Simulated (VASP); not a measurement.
# MnBr2 (P-3m1) in VASP: single point with PBEsol+U

Aim: the single point of MnBr2 with PBEsol+U.

Everything below comes from runs of VASP 6.6.1. Logs are shortened: lines on timing, memory, paths and dates and some standing lists are left out, and cuts for length are marked.

## 1. The cell of the first run

Symmetry: P-3m1, No. 164, trigonal system. The conventional cell has a = 3.744 Å, b = 3.744 Å, c = 6.066 Å, α = 90.00°, β = 90.00°, γ = 120.00°. Within 3.5 Å of Mn (site symmetry -3m) lie 6 Br at 2.64 Å. Within 3.5 Å of Br (site symmetry 3m) lie 3 Mn at 2.64 Å.

## 2. Single point, PBEsol+U, collinear spin, antiferromagnetic start

Contents of INCAR:

```
  PREC = Accurate
  ENCUT = 520
  EDIFF = 1E-6
  ISMEAR = -1
  SIGMA = 0.05
  LREAL = False
  LASPH = True
  NELM = 150
  ALGO = Normal
  ISIF = 2
  LWAVE = False
  LCHARG = False
  ISPIN = 2
  MAGMOM = 4.94 -4.94 0.07 -0.07 -0.07 0.07
  LORBIT = 11
  LMAXMIX = 4
  LDAU = True
  LDAUTYPE = 2
  LDAUL = 2 -1
  LDAUU = 4 0
  LDAUJ = 0 0
  LDAUPRINT = 1
  GGA = PS
  NBANDS = 40
```

Contents of KPOINTS:

```
Automatic mesh
0
Gamma
  8 8 3
```

Contents of POSCAR:

```
MnBr2
1.0
    3.7436000000      0.0000000000      0.0000000000
   -1.8718000000      3.2420527000      0.0000000000
    0.0000000000      0.0000000000     12.1324000000
Mn Br
2 4
Direct
    0.0000000000      0.0000000000      0.0000000000
    0.0000000000      0.0000000000      0.5000000000
    0.3333333333      0.6666666667      0.1250000000
    0.3333333333      0.6666666667      0.6250000000
    0.6666666667      0.3333333333      0.3750000000
    0.6666666667      0.3333333333      0.8750000000
```

Potentials or basis: VASP PAW PBE potentials, release 64 (Mn_pv, Br).

The run is started by

```sh
$ cat potpaw_PBE.64/Mn_pv/POTCAR potpaw_PBE.64/Br/POTCAR > POTCAR
$ mpirun -np 1 vasp_std > vasp.out
```

OUTCAR:

```text
PREC = Accurate
   ENCUT = 520
   EDIFF = 1E-6
   ISMEAR = -1
   LREAL = False
   LASPH = True
   NELM = 150
   ISIF = 2
   ISPIN = 2
   LORBIT = 11
   GGA = PS

 ion  position               nearest neighbor table
   1  0.000  0.000  0.000-   3 2.64   6 2.64   6 2.64   3 2.64   6 2.64   3 2.64
   2  0.000  0.000  0.500-   4 2.64   5 2.64   5 2.64   4 2.64   5 2.64   4 2.64
   3  0.333  0.667  0.125-   1 2.64   1 2.64   1 2.64
   4  0.333  0.667  0.625-   2 2.64   2 2.64   2 2.64
   5  0.667  0.333  0.375-   2 2.64   2 2.64   2 2.64
   6  0.667  0.333  0.875-   1 2.64   1 2.64   1 2.64

  LATTYP: Found a hexagonal cell.
 ALAT       =     3.7436000000
 C/A-ratio  =     3.2408376963

  Lattice vectors:

 A1 = (   3.7436000000,   0.0000000000,   0.0000000000)
 A2 = (  -1.8718000000,   3.2420527000,   0.0000000000)
 A3 = (   0.0000000000,   0.0000000000,  12.1324000000)

Analysis of symmetry for initial positions (statically):
=====================================================================
 Subroutine PRICEL returns following result:

  LATTYP: Found a hexagonal cell.
 ALAT       =     3.7436000000
 C/A-ratio  =     1.6204188482
[... 12 lines left out ...]
 Subroutine GETGRP returns: Found 12 space group operations
 (whereof 12 operations were pure point group operations)
 out of a pool of 24 trial point group operations.

The static configuration has the point symmetry D_3d.

Analysis of symmetry for dynamics (positions and initial velocities):
=====================================================================
 Subroutine PRICEL returns following result:

  LATTYP: Found a hexagonal cell.
 ALAT       =     3.7436000000
 C/A-ratio  =     1.6204188482
[... 12 lines left out ...]
 Subroutine GETGRP returns: Found 12 space group operations
 (whereof 12 operations were pure point group operations)
 out of a pool of 24 trial point group operations.

The dynamic configuration has the point symmetry D_3d.

Analysis of structural, dynamic, and magnetic symmetry:
=====================================================================
 Subroutine PRICEL returns following result:

  LATTYP: Found a hexagonal cell.
 ALAT       =     3.7436000000
 C/A-ratio  =     1.6204188482
[... 12 lines left out ...]
 Subroutine GETGRP returns: Found 12 space group operations
 (whereof 12 operations were pure point group operations)
 out of a pool of 24 trial point group operations.

The overall configuration has the point symmetry D_3d.

 Subroutine INISYM returns: Found 12 space group operations
 (whereof 12 operations are pure point group operations),
 and found     2 'primitive' translations

----------------------------------------------------------------------------------------

                                     Primitive cell

  volume of cell :      73.6252

  direct lattice vectors                    reciprocal lattice vectors
     3.743600000  0.000000000  0.000000000     0.267122556  0.154223280  0.000000000
    -1.871800000  3.242052700  0.000000000     0.000000000  0.308446559  0.000000000
     0.000000000  0.000000000  6.066200000     0.000000000  0.000000000  0.164847845

  length of vectors
     3.743600000  3.743599999  6.066200000     0.308446559  0.308446559  0.164847845

  position of ions in fractional coordinates (direct lattice)
     0.000000000  0.000000000  0.000000000
     0.333333333  0.666666667  0.250000000
     0.666666667  0.333333333  0.750000000

  ion indices of the primitive-cell ions
   primitive index   ion index
                 1           1
                 2           3
                 3           6

----------------------------------------------------------------------------------------

 KPOINTS: Automatic mesh

Automatic generation of k-mesh.
 Grid dimensions read from file:
 generate k-points for:    8    8    3

 Generating k-lattice:

  Cartesian coordinates                     Fractional coordinates (reciprocal lattice)
     0.033390319  0.019277910  0.000000000     0.125000000  0.000000000  0.000000000
[... 95 lines left out ...]
  volume of cell :      147.25
 maximum number of plane-waves:      3986
   NGX = 13   NGY = 13   NGZ = 45

atom =   1  type =  1  l = 2

 onsite density matrix

spin component  1

  0.9422  0.0000  0.0000 -0.0138 -0.0000
  0.0000  0.9525  0.0000 -0.0000 -0.0138
  0.0000  0.0000  0.9337 -0.0000 -0.0000
 -0.0138 -0.0000 -0.0000  0.9525 -0.0000
 -0.0000 -0.0138 -0.0000 -0.0000  0.9422

spin component  2

  0.0376 -0.0000  0.0000 -0.0322  0.0000
 -0.0000  0.0583  0.0000 -0.0000 -0.0322
  0.0000  0.0000  0.0139 -0.0000 -0.0000
 -0.0322 -0.0000 -0.0000  0.0583  0.0000
  0.0000 -0.0322 -0.0000  0.0000  0.0376

 occupancies and eigenvectors

  o =  0.0139  v =  0.0000  0.0000  0.0000  0.0000  0.0000 -0.0000  0.0000  1.0000 -0.0000  0.0000      0.0000  0.0000  0.0000  0.0000  0.0000  0.0000  0.0000  0.0000  0.0000  0.0000
  o =  0.0141  v =  0.0000  0.0000  0.0000  0.0000  0.0000 -0.0000 -0.5893  0.0000 -0.0000 -0.8079      0.0000  0.0000  0.0000  0.0000  0.0000  0.0000  0.0000  0.0000  0.0000  0.0000
  o =  0.0141  v =  0.0000  0.0000  0.0000  0.0000  0.0000 -0.8079  0.0000 -0.0000 -0.5893  0.0000      0.0000  0.0000  0.0000  0.0000  0.0000  0.0000  0.0000  0.0000  0.0000  0.0000
  o =  0.0818  v =  0.0000  0.0000  0.0000  0.0000  0.0000  0.0000 -0.8079 -0.0000  0.0000  0.5893      0.0000  0.0000  0.0000  0.0000  0.0000  0.0000  0.0000  0.0000  0.0000  0.0000
  o =  0.0818  v =  0.0000  0.0000  0.0000  0.0000  0.0000  0.5893 -0.0000  0.0000 -0.8079  0.0000      0.0000  0.0000  0.0000  0.0000  0.0000  0.0000  0.0000  0.0000  0.0000  0.0000
  o =  0.9327  v =  0.0000  0.5701  0.0000  0.0000  0.8216  0.0000  0.0000  0.0000  0.0000  0.0000      0.0000  0.0000  0.0000  0.0000  0.0000  0.0000  0.0000  0.0000  0.0000  0.0000
  o =  0.9327  v = -0.8216  0.0000  0.0000 -0.5701 -0.0000  0.0000  0.0000  0.0000  0.0000  0.0000      0.0000  0.0000  0.0000  0.0000  0.0000  0.0000  0.0000  0.0000  0.0000  0.0000
  o =  0.9337  v =  0.0000 -0.0000  1.0000  0.0000 -0.0000  0.0000  0.0000  0.0000  0.0000  0.0000      0.0000  0.0000  0.0000  0.0000  0.0000  0.0000  0.0000  0.0000  0.0000  0.0000
  o =  0.9621  v =  0.0000 -0.8216 -0.0000 -0.0000  0.5701  0.0000  0.0000  0.0000  0.0000  0.0000      0.0000  0.0000  0.0000  0.0000  0.0000  0.0000  0.0000  0.0000  0.0000  0.0000
  o =  0.9621  v = -0.5701 -0.0000 -0.0000  0.8216  0.0000  0.0000  0.0000  0.0000  0.0000  0.0000      0.0000  0.0000  0.0000  0.0000  0.0000  0.0000  0.0000  0.0000  0.0000  0.0000

atom =   2  type =  1  l = 2

 onsite density matrix

spin component  1

  0.0376 -0.0000  0.0000 -0.0322  0.0000
 -0.0000  0.0583  0.0000 -0.0000 -0.0322
  0.0000  0.0000  0.0139  0.0000 -0.0000
 -0.0322 -0.0000  0.0000  0.0583  0.0000
  0.0000 -0.0322 -0.0000  0.0000  0.0376

spin component  2

  0.9422  0.0000  0.0000 -0.0138 -0.0000
  0.0000  0.9525  0.0000 -0.0000 -0.0138
  0.0000  0.0000  0.9337 -0.0000 -0.0000
 -0.0138 -0.0000 -0.0000  0.9525 -0.0000
 -0.0000 -0.0138 -0.0000 -0.0000  0.9422

 occupancies and eigenvectors

  o =  0.0139  v =  0.0000 -0.0000 -1.0000  0.0000 -0.0000  0.0000  0.0000  0.0000  0.0000  0.0000      0.0000  0.0000  0.0000  0.0000  0.0000  0.0000  0.0000  0.0000  0.0000  0.0000
  o =  0.0141  v = -0.0000 -0.5893  0.0000 -0.0000 -0.8079  0.0000  0.0000  0.0000  0.0000  0.0000      0.0000  0.0000  0.0000  0.0000  0.0000  0.0000  0.0000  0.0000  0.0000  0.0000
  o =  0.0141  v = -0.8079  0.0000 -0.0000 -0.5893  0.0000  0.0000  0.0000  0.0000  0.0000  0.0000      0.0000  0.0000  0.0000  0.0000  0.0000  0.0000  0.0000  0.0000  0.0000  0.0000
  o =  0.0818  v =  0.0000 -0.8079 -0.0000  0.0000  0.5893  0.0000  0.0000  0.0000  0.0000  0.0000      0.0000  0.0000  0.0000  0.0000  0.0000  0.0000  0.0000  0.0000  0.0000  0.0000
  o =  0.0818  v =  0.5893 -0.0000 -0.0000 -0.8079  0.0000  0.0000  0.0000  0.0000  0.0000  0.0000      0.0000  0.0000  0.0000  0.0000  0.0000  0.0000  0.0000  0.0000  0.0000  0.0000
  o =  0.9327  v =  0.0000  0.0000  0.0000  0.0000  0.0000  0.0000  0.5701  0.0000  0.0000  0.8216      0.0000  0.0000  0.0000  0.0000  0.0000  0.0000  0.0000  0.0000  0.0000  0.0000
  o =  0.9327  v =  0.0000  0.0000  0.0000  0.0000  0.0000 -0.8216  0.0000  0.0000 -0.5701  0.0000      0.0000  0.0000  0.0000  0.0000  0.0000  0.0000  0.0000  0.0000  0.0000  0.0000
  o =  0.9337  v =  0.0000  0.0000  0.0000  0.0000  0.0000  0.0000 -0.0000  1.0000  0.0000 -0.0000      0.0000  0.0000  0.0000  0.0000  0.0000  0.0000  0.0000  0.0000  0.0000  0.0000
  o =  0.9621  v =  0.0000  0.0000  0.0000  0.0000  0.0000 -0.0000  0.8216  0.0000  0.0000 -0.5701      0.0000  0.0000  0.0000  0.0000  0.0000  0.0000  0.0000  0.0000  0.0000  0.0000
  o =  0.9621  v =  0.0000  0.0000  0.0000  0.0000  0.0000 -0.5701 -0.0000 -0.0000  0.8216  0.0000      0.0000  0.0000  0.0000  0.0000  0.0000  0.0000  0.0000  0.0000  0.0000  0.0000

 number of electron      53.9999996 magnetization       0.0000000

 Free energy of the ion-electron system (eV)
  ---------------------------------------------------
  ext. energy  EPLUGINS =         0.00000000
  ---------------------------------------------------
  free energy    TOTEN  =       -28.87192008 eV

  energy without entropy =      -28.87192008  energy(sigma->0) =      -28.87192008

 E-fermi :   3.3875     XC(G=0):  -9.4151

 val. band max:        2.2209151776   @ k =   0.0000   0.0000   0.3333
 cond. band min:       5.1950812093   @ k =   0.5000   0.0000   0.0000
 fundamental gap:      2.9741660318
 Fermi energy:         3.3875066180

 spin component 1

 k-point     1 :       0.0000    0.0000    0.0000
  band No.  band energies     occupation
      1     -47.2052      1.00000
      2     -47.2052      1.00000
      3     -47.2016      1.00000
      4     -42.3723      1.00000
      5     -42.3723      1.00000
      6     -42.3644      1.00000
[... 997 lines left out ...]
     38      10.3834      0.00000
     39      10.9798      0.00000

 [... further k-points ...]

 spin component 2

 k-point     1 :       0.0000    0.0000    0.0000
  band No.  band energies     occupation
      1     -47.2052      1.00000
      2     -47.2052      1.00000
      3     -47.2016      1.00000
      4     -42.3723      1.00000
      5     -42.3723      1.00000
      6     -42.3644      1.00000
[... 997 lines left out ...]
     38      10.3834      0.00000
     39      10.9798      0.00000

 [... further k-points ...]

 [bands above 39 left out]

------------------------ aborting loop because EDIFF is reached ----------------------------------------

  FORCE on cell =-STRESS in cart. coord.  units (eV):
  Direction    XX          YY          ZZ          XY          YZ          ZX
  --------------------------------------------------------------------------------------
  -------------------------------------------------------------------------------------
  Total        3.1482403      3.1482403      2.6255097      0.0000000      0.0000000     -0.0000000
  in kB       34.2548623     34.2548623     28.5672206      0.0000000      0.0000000     -0.0000000
  external PRESSURE =      32.3589817 kB  Pullay stress =       0.0000000 kB

 VOLUME and BASIS-vectors are now :
 -----------------------------------------------------------------------------
  energy-cutoff  :      520.00
  volume of cell :      147.25
      direct lattice vectors                 reciprocal lattice vectors
     3.743600000  0.000000000  0.000000000     0.267122556  0.154223280  0.000000000
    -1.871800000  3.242052700  0.000000000     0.000000000  0.308446559  0.000000000
     0.000000000  0.000000000 12.132400000     0.000000000  0.000000000  0.082423923

 POSITION                                       TOTAL-FORCE (eV/Angst)
 -----------------------------------------------------------------------------------
      0.00000      0.00000      0.00000        -0.000000     -0.000000      0.000000
      0.00000      0.00000      6.06620        -0.000000     -0.000000      0.000000
     -0.00000      2.16137      1.51655         0.000000      0.000000      0.179342
     -0.00000      2.16137      7.58275         0.000000      0.000000      0.179342
      1.87180      1.08068      4.54965        -0.000000     -0.000000     -0.179342
      1.87180      1.08068     10.61585        -0.000000     -0.000000     -0.179342
 -----------------------------------------------------------------------------------
    total drift:                               -0.000000     -0.000000      0.000000

  FREE ENERGIE OF THE ION-ELECTRON SYSTEM (eV)
  ---------------------------------------------------
  free  energy   TOTEN  =       -28.8719200770 eV

  energy  without entropy=      -28.8719200770  energy(sigma->0) =      -28.87192008

 total charge

# of ion       s       p       d       tot
------------------------------------------
    1        0.219   6.176   4.911  11.305
    2        0.219   6.176   4.911  11.305
    3        1.606   3.259   0.021   4.886
    4        1.606   3.259   0.021   4.886
    5        1.606   3.259   0.021   4.886
    6        1.606   3.259   0.021   4.886
--------------------------------------------------
tot          6.861  25.388   9.905  42.154

 magnetization (x)

# of ion       s       p       d       tot
------------------------------------------
    1        0.034   0.029   4.508   4.571
    2       -0.034  -0.029  -4.508  -4.571
    3        0.007   0.049   0.006   0.061
    4       -0.007  -0.049  -0.006  -0.061
    5       -0.007  -0.049  -0.006  -0.061
    6        0.007   0.049   0.006   0.061
--------------------------------------------------
tot          0.000   0.000   0.000   0.000
```

It took 4.1 min on 1 thread of AMD EPYC 7R13 (Zen 3), shared host; peak memory 0.38 GiB.

What came out:

```
Free energy                                           : -28.8719 eV
Pressure                                              : 3.2 GPa
Largest force                                         : 0.179 eV/Å
Band gap on the k mesh                                : 2.97 eV
Net moment                                            : 0.00 μB per cell
Site moments                                          : Mn +4.57, -4.57; Br +0.06, -0.06 (each value once) μB
Valence electrons inside the program's atomic spheres : Mn 11.30; Br 4.89
```

Forces in eV/Å, atoms in the order of the input:
```
Mn   0.000  0.000  0.000
Mn   0.000  0.000  0.000
Br   0.000  0.000  0.179
Br   0.000  0.000  0.179
Br   0.000  0.000 -0.179
Br   0.000  0.000 -0.179
```

Levels at points of the mesh, in eV from the valence-band top:
Spin up:
| k point | band 24 | band 25 | band 26 | band 27 | band 28 | band 29 | band 30 | band 31 |
| --- | --- | --- | --- | --- | --- | --- | --- | --- |
| (0.00, 0.00, 0.00) | -0.82 | -0.69 | 0.00 | 0.00 | 3.70 | 3.70 | 3.70 | 3.75 |
| (0.50, 0.00, 0.00) | -1.83 | -1.79 | -0.47 | -0.21 | 2.97 | 4.38 | 4.38 | 4.42 |
Spin down:
| k point | band 24 | band 25 | band 26 | band 27 | band 28 | band 29 | band 30 | band 31 |
| --- | --- | --- | --- | --- | --- | --- | --- | --- |
| (0.00, 0.00, 0.00) | -0.82 | -0.69 | 0.00 | 0.00 | 3.70 | 3.70 | 3.70 | 3.75 |
| (0.50, 0.00, 0.00) | -1.83 | -1.79 | -0.47 | -0.21 | 2.97 | 4.38 | 4.38 | 4.42 |

Eigenvalues of the final occupation matrices:
| site | spin | trace | eigenvalues |
| --- | --- | --- | --- |
| site 1 d | 1 | 4.72 | 0.93 0.93 0.93 0.96 0.96 |
| site 1 d | 2 | 0.21 | 0.01 0.01 0.01 0.08 0.08 |
| site 2 d | 1 | 0.21 | 0.01 0.01 0.01 0.08 0.08 |
| site 2 d | 2 | 4.72 | 0.93 0.93 0.93 0.96 0.96 |

Caveat: the cell stands under pressure; the PAW data sets were made with another functional, which shifts forces and pressure a little; this functional lacks dispersion, which binds layers or chains, so the pressure and a relaxed spacing across them are unreliable. The state reached can hang on the start; a lower one may exist.
